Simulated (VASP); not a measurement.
# CeTe3 (Ama2) in VASP: single point with PBEsol

Aim: the single point of CeTe3 with PBEsol.

All numbers are computed with VASP 6.6.1; they aren't measurements. Logs are shortened: lines on timing, memory, paths and dates and some standing lists are left out, and cuts for length are marked.

### 1 The cell of the first run

The structure is orthorhombic, space group Ama2 (No. 40). Conventional cell: a = 4.385 Å, b = 25.973 Å, c = 4.373 Å, α = 90.00°, β = 90.00°, γ = 90.00°. Within 4.4 Å of Te (site symmetry m) lie 14 Te at 3.09 to 4.38 Å and 2 Ce at 3.38 Å. Te (site symmetry m) has 14 Te at 3.09 to 4.38 Å and 2 Ce at 3.37 to 3.38 Å within 4.4 Å. Te (site symmetry m) has 5 Ce at 3.22 to 3.30 Å and 8 Te at 3.91 to 4.13 Å within 4.2 Å. Within 4.2 Å of Ce (site symmetry m) lie 9 Te at 3.22 to 3.38 Å.

### 2 Single point, PBEsol

INCAR

```
SYSTEM = CeTe3
ALGO     = Normal         ! electronic algorithm
EDIFF    = 1E-6           ! SCF threshold, eV
ENCUT    = 500            ! plane-wave cutoff, eV
GGA      = PS             ! functional
GGA_COMPAT= .FALSE.      
ISIF     = 2              ! what is computed and relaxed
ISMEAR   = 0              ! smearing method
LASPH    = .TRUE.         ! aspherical terms in the spheres
LCHARG   = .FALSE.        ! write CHGCAR
LMAXMIX  = 6              ! l up to which the mixer works
LREAL    = .FALSE.        ! projectors in reciprocal space
LWAVE    = .FALSE.        ! write WAVECAR
NBANDS   = 40             ! bands
NELM     = 200            ! most SCF steps
PREC     = Accurate       ! precision mode
SIGMA    = 0.05           ! smearing width, eV
```

KPOINTS

```
k-points
0
G
  4 4 4
  0 0 0
```

POSCAR

```
CeTe3
1.0
    4.3849000000      0.0000000000      0.0000000000
    0.0000000000     12.9865000000      2.1866000000
    0.0000000000    -12.9865000000      2.1866000000
Te Ce
6 2
Direct
    0.2500000000      0.9931100000      0.8536900000
    0.7500000000      0.8536900000      0.9931100000
    0.2500000000      0.3521800000      0.4922200000
    0.7500000000      0.4922200000      0.3521800000
    0.7500000000      0.2137300000      0.6220700000
    0.2500000000      0.6220700000      0.2137300000
    0.7500000000      0.0889100000      0.7510900000
    0.2500000000      0.7510900000      0.0889100000
```

Potentials or basis: VASP PAW PBE potentials, release 64 (Te, Ce).

Launch:

```bash
> cat potpaw_PBE.64/Te/POTCAR potpaw_PBE.64/Ce/POTCAR > POTCAR
> mpirun -np 1 vasp_std > vasp.out
```

OUTCAR:

```text
SYSTEM = CeTe3
   EDIFF = 1E-6
   ENCUT = 500
   GGA = PS
   ISIF = 2
   ISMEAR = 0
   LASPH = .TRUE.
   LREAL = .FALSE.
   NELM = 200
   PREC = Accurate

 ion  position               nearest neighbor table
   1  0.250  0.993  0.854-   4 3.09   4 3.09   4 3.10   4 3.10   7 3.38   7 3.38
   2  0.750  0.854  0.993-   3 3.09   3 3.09   3 3.10   3 3.10   8 3.38   8 3.38
   3  0.250  0.352  0.492-   2 3.09   2 3.09   2 3.10   2 3.10   8 3.37   8 3.38
   4  0.750  0.492  0.352-   1 3.09   1 3.09   1 3.10   1 3.10   7 3.37   7 3.38
   5  0.750  0.214  0.622-   8 3.22   8 3.22   8 3.24   8 3.24   7 3.30
   6  0.250  0.622  0.214-   7 3.22   7 3.22   7 3.24   7 3.24   8 3.30
   7  0.750  0.089  0.751-   6 3.22   6 3.22   6 3.24   6 3.24   5 3.30   4 3.37   4 3.38   1 3.38
                             1 3.38
   8  0.250  0.751  0.089-   5 3.22   5 3.22   5 3.24   5 3.24   6 3.30   3 3.37   3 3.38   2 3.38
                             2 3.38

  LATTYP: Found a base centered orthorhombic cell.
 ALAT       =     4.3732000000
 B/A-ratio  =     5.9391292417
 C/A-ratio  =     1.0026753864

  Lattice vectors:

 A1 = (   0.0000000000,  12.9865000000,   2.1866000000)
 A2 = (   0.0000000000, -12.9865000000,   2.1866000000)
 A3 = (   4.3849000000,   0.0000000000,   0.0000000000)

Analysis of symmetry for initial positions (statically):
=====================================================================
 Subroutine PRICEL returns:
 Original cell was already a primitive cell.

 Routine SETGRP: Setting up the symmetry group for a
 base centered orthorhombic supercell.

 Subroutine GETGRP returns: Found  4 space group operations
 (whereof  2 operations were pure point group operations)
 out of a pool of  8 trial point group operations.

The static configuration has the point symmetry C_2 .
 The point group associated with its full space group is C_2v.

Analysis of symmetry for dynamics (positions and initial velocities):
=====================================================================
 Subroutine PRICEL returns:
 Original cell was already a primitive cell.

 Routine SETGRP: Setting up the symmetry group for a
 base centered orthorhombic supercell.

 Subroutine GETGRP returns: Found  4 space group operations
 (whereof  2 operations were pure point group operations)
 out of a pool of  8 trial point group operations.

The dynamic configuration has the point symmetry C_2 .
 The point group associated with its full space group is C_2v.

[... 110 lines left out ...]
   IBRION =     -1    ionic relax: 0-MD 1-quasi-New 2-CG
   NFREE  =      0    steps in history (QN), initial steepest desc. (CG)
   ISIF   =      2    stress and relaxation
   ISYM   =      2    0-nonsym 1-usesym 2-fastsym
   POTIM  = 0.5000    time-step for ionic-motion
   TEBEG  =    0.0;   TEEND  =   0.0 temperature during run
   PSTRESS=    0.0 pullay stress
   NELECT =      60.0000    total number of electrons
   NUPDOWN=      -1.0000    fix difference up-down
   EMIN   =  10.00;   EMAX   =-10.00  energy-range for DOS
   EFERMI =   0.00;   METHOD = LEGACY
   ISMEAR =     0;   SIGMA  =   0.05  broadening in eV -4-tet -1-fermi 0-gaus
   EFERMI_NEDOS =   21; number of points for ismear=-14 and -15
   IALGO  =     38    algorithm
   IMIX   =      4    mixing-type and parameters
     AMIX     =   0.40;   BMIX     =  1.00
     AMIX_MAG =   1.60;   BMIX_MAG =  1.00
  volume/ion in A,a.u.               =      31.13       210.07
  Fermi-wavevector in a.u.,A,eV,Ry     =   1.018689  1.925043 14.119131  1.037727
  Thomas-Fermi vector in A             =   2.152161
   LORBIT       =      0    0 simple, 1 ext, 2 COOP (PROOUT), +10 PAW based schemes
   GGA     = PS    functional components
   LHFCALC =     F    Hartree Fock is set to
   AEXX    =    0.0000 exact exchange contribution
   IVDW    =     0    specifies the selected vdW correction
   LEPSILON=     F    determine dielectric tensor
   LRPA    =     F    only Hartree local field effects (RPA)
 non-spin polarized calculation
 Gauss-broadening in eV      SIGMA  =   0.05
  energy-cutoff  :      500.00
  volume of cell :      249.03
 maximum number of plane-waves:      6380
 NGX is ok and might be reduce to    32
   NGX = 15   NGY = 47   NGZ = 47

 number of electron      59.9999999 magnetization

 Free energy of the ion-electron system (eV)
  ---------------------------------------------------
  ext. energy  EPLUGINS =         0.00000000
  ---------------------------------------------------
  free energy    TOTEN  =       -41.78609292 eV

  energy without entropy =      -41.76061815  energy(sigma->0) =      -41.77335553

 E-fermi :   7.0818     XC(G=0):  -9.8696

 val. band max:        7.0796029475   @ k =   0.0000   0.5000   0.2500
 cond. band min:       7.0918987327   @ k =   0.2500  -0.2500   0.2500
 fundamental gap:      0.0122957853
 Fermi energy:         7.0817836597

 k-point     1 :       0.0000    0.0000    0.0000
  band No.  band energies     occupation
      1     -27.9203      2.00000
      2     -27.9179      2.00000
      3     -10.8810      2.00000
      4     -10.7981      2.00000
      5     -10.6605      2.00000
      6     -10.6579      2.00000
[... 892 lines left out ...]
     39       7.3154      0.00000
     40       7.3155      0.00000

------------------------ aborting loop because EDIFF is reached ----------------------------------------

  FORCE on cell =-STRESS in cart. coord.  units (eV):
  Direction    XX          YY          ZZ          XY          YZ          ZX
  --------------------------------------------------------------------------------------
  -------------------------------------------------------------------------------------
  Total       -3.1927175     -6.0558930     -3.0651919      0.0000000      0.0000000      0.0000000
  in kB      -20.5409214    -38.9616751    -19.7204625      0.0000000      0.0000000      0.0000000
  external PRESSURE =     -26.4076863 kB  Pullay stress =       0.0000000 kB

 VOLUME and BASIS-vectors are now :
 -----------------------------------------------------------------------------
  energy-cutoff  :      500.00
  volume of cell :      249.03
      direct lattice vectors                 reciprocal lattice vectors
     4.384900000  0.000000000  0.000000000     0.228055372  0.000000000  0.000000000
     0.000000000 12.986500000  2.186600000     0.000000000  0.038501521  0.228665508
     0.000000000-12.986500000  2.186600000     0.000000000 -0.038501521  0.228665508

 POSITION                                       TOTAL-FORCE (eV/Angst)
 -----------------------------------------------------------------------------------
      1.09623      1.81058      4.03821         0.000000      0.438616     -0.035812
      3.28868     -1.81058      4.03821         0.000000     -0.438616     -0.035812
      1.09623     -1.81863      1.84637         0.000000     -0.421306      0.019087
      3.28868      1.81863      1.84637         0.000000      0.421306      0.019087
      3.28868     -5.30291      1.82756        -0.000000      0.045827      0.037859
      1.09623      5.30291      1.82756         0.000000     -0.045827      0.037859
      3.28868     -8.59940      1.83674         0.000000     -0.463502     -0.021133
      1.09623      8.59940      1.83674         0.000000      0.463502     -0.021133
 -----------------------------------------------------------------------------------
    total drift:                                0.000000      0.000000     -0.000033

  FREE ENERGIE OF THE ION-ELECTRON SYSTEM (eV)
  ---------------------------------------------------
  free  energy   TOTEN  =       -41.7860929196 eV

  energy  without entropy=      -41.7606181453  energy(sigma->0) =      -41.77335553
```

OSZICAR:

```text
N       E                     dE             d eps       ncg     rms          rms(c)
DAV:   1     0.504980460426E+03    0.50498E+03   -0.22352E+04  1680   0.138E+03
DAV:   2     0.616209756300E+02   -0.44336E+03   -0.40920E+03  2072   0.297E+02
DAV:   3    -0.338995268612E+02   -0.95521E+02   -0.91733E+02  2104   0.136E+02
DAV:   4    -0.418411521177E+02   -0.79416E+01   -0.75164E+01  2448   0.333E+01
[... 11 lines left out ...]
DAV:  16    -0.417861283992E+02    0.89563E-05   -0.68218E-05  2768   0.382E-02    0.558E-02
DAV:  17    -0.417861095182E+02    0.18881E-04   -0.66021E-05  2744   0.303E-02    0.358E-02
DAV:  18    -0.417860950458E+02    0.14472E-04   -0.26965E-05  2328   0.194E-02    0.134E-02
DAV:  19    -0.417860936662E+02    0.13796E-05   -0.32153E-06  1712   0.742E-03    0.909E-03
DAV:  20    -0.417860929196E+02    0.74656E-06   -0.13387E-06  1672   0.534E-03
   1 F= -.41786093E+02 E0= -.41773356E+02  d E =-.254748E-01
```

Wall time 28 min (1 thread of Intel Xeon 8259CL, shared host); peak memory 0.67 GiB.

What came out:

```yaml
Free_energy: -41.7861 eV
Pressure: -2.6 GPa
Largest_force: 0.464 eV/Å
Band_gap_on_the_k_mesh: zero (bands 30 and 31 overlap by 1.29 eV)
```

Forces in eV/Å, atoms in the order of the input:
```
Te   0.000  0.439 -0.036
Te   0.000 -0.439 -0.036
Te   0.000 -0.421  0.019
Te   0.000  0.421  0.019
Te   0.000  0.046  0.038
Te   0.000 -0.046  0.038
Ce   0.000 -0.464 -0.021
Ce   0.000  0.464 -0.021
```

Caveat: the k points lie up to 0.36 Å⁻¹ apart, too coarse for converged energies and pressures of a metal; the PAW data sets were made with another functional, which shifts forces and pressure a little; spin-orbit coupling is left out, which moves the levels of the heavy elements; semilocal functionals describe open f shells poorly, which spoils levels, moments and volumes. Spin polarisation is off, so any magnetic state and its effect on volume and gap are missing.
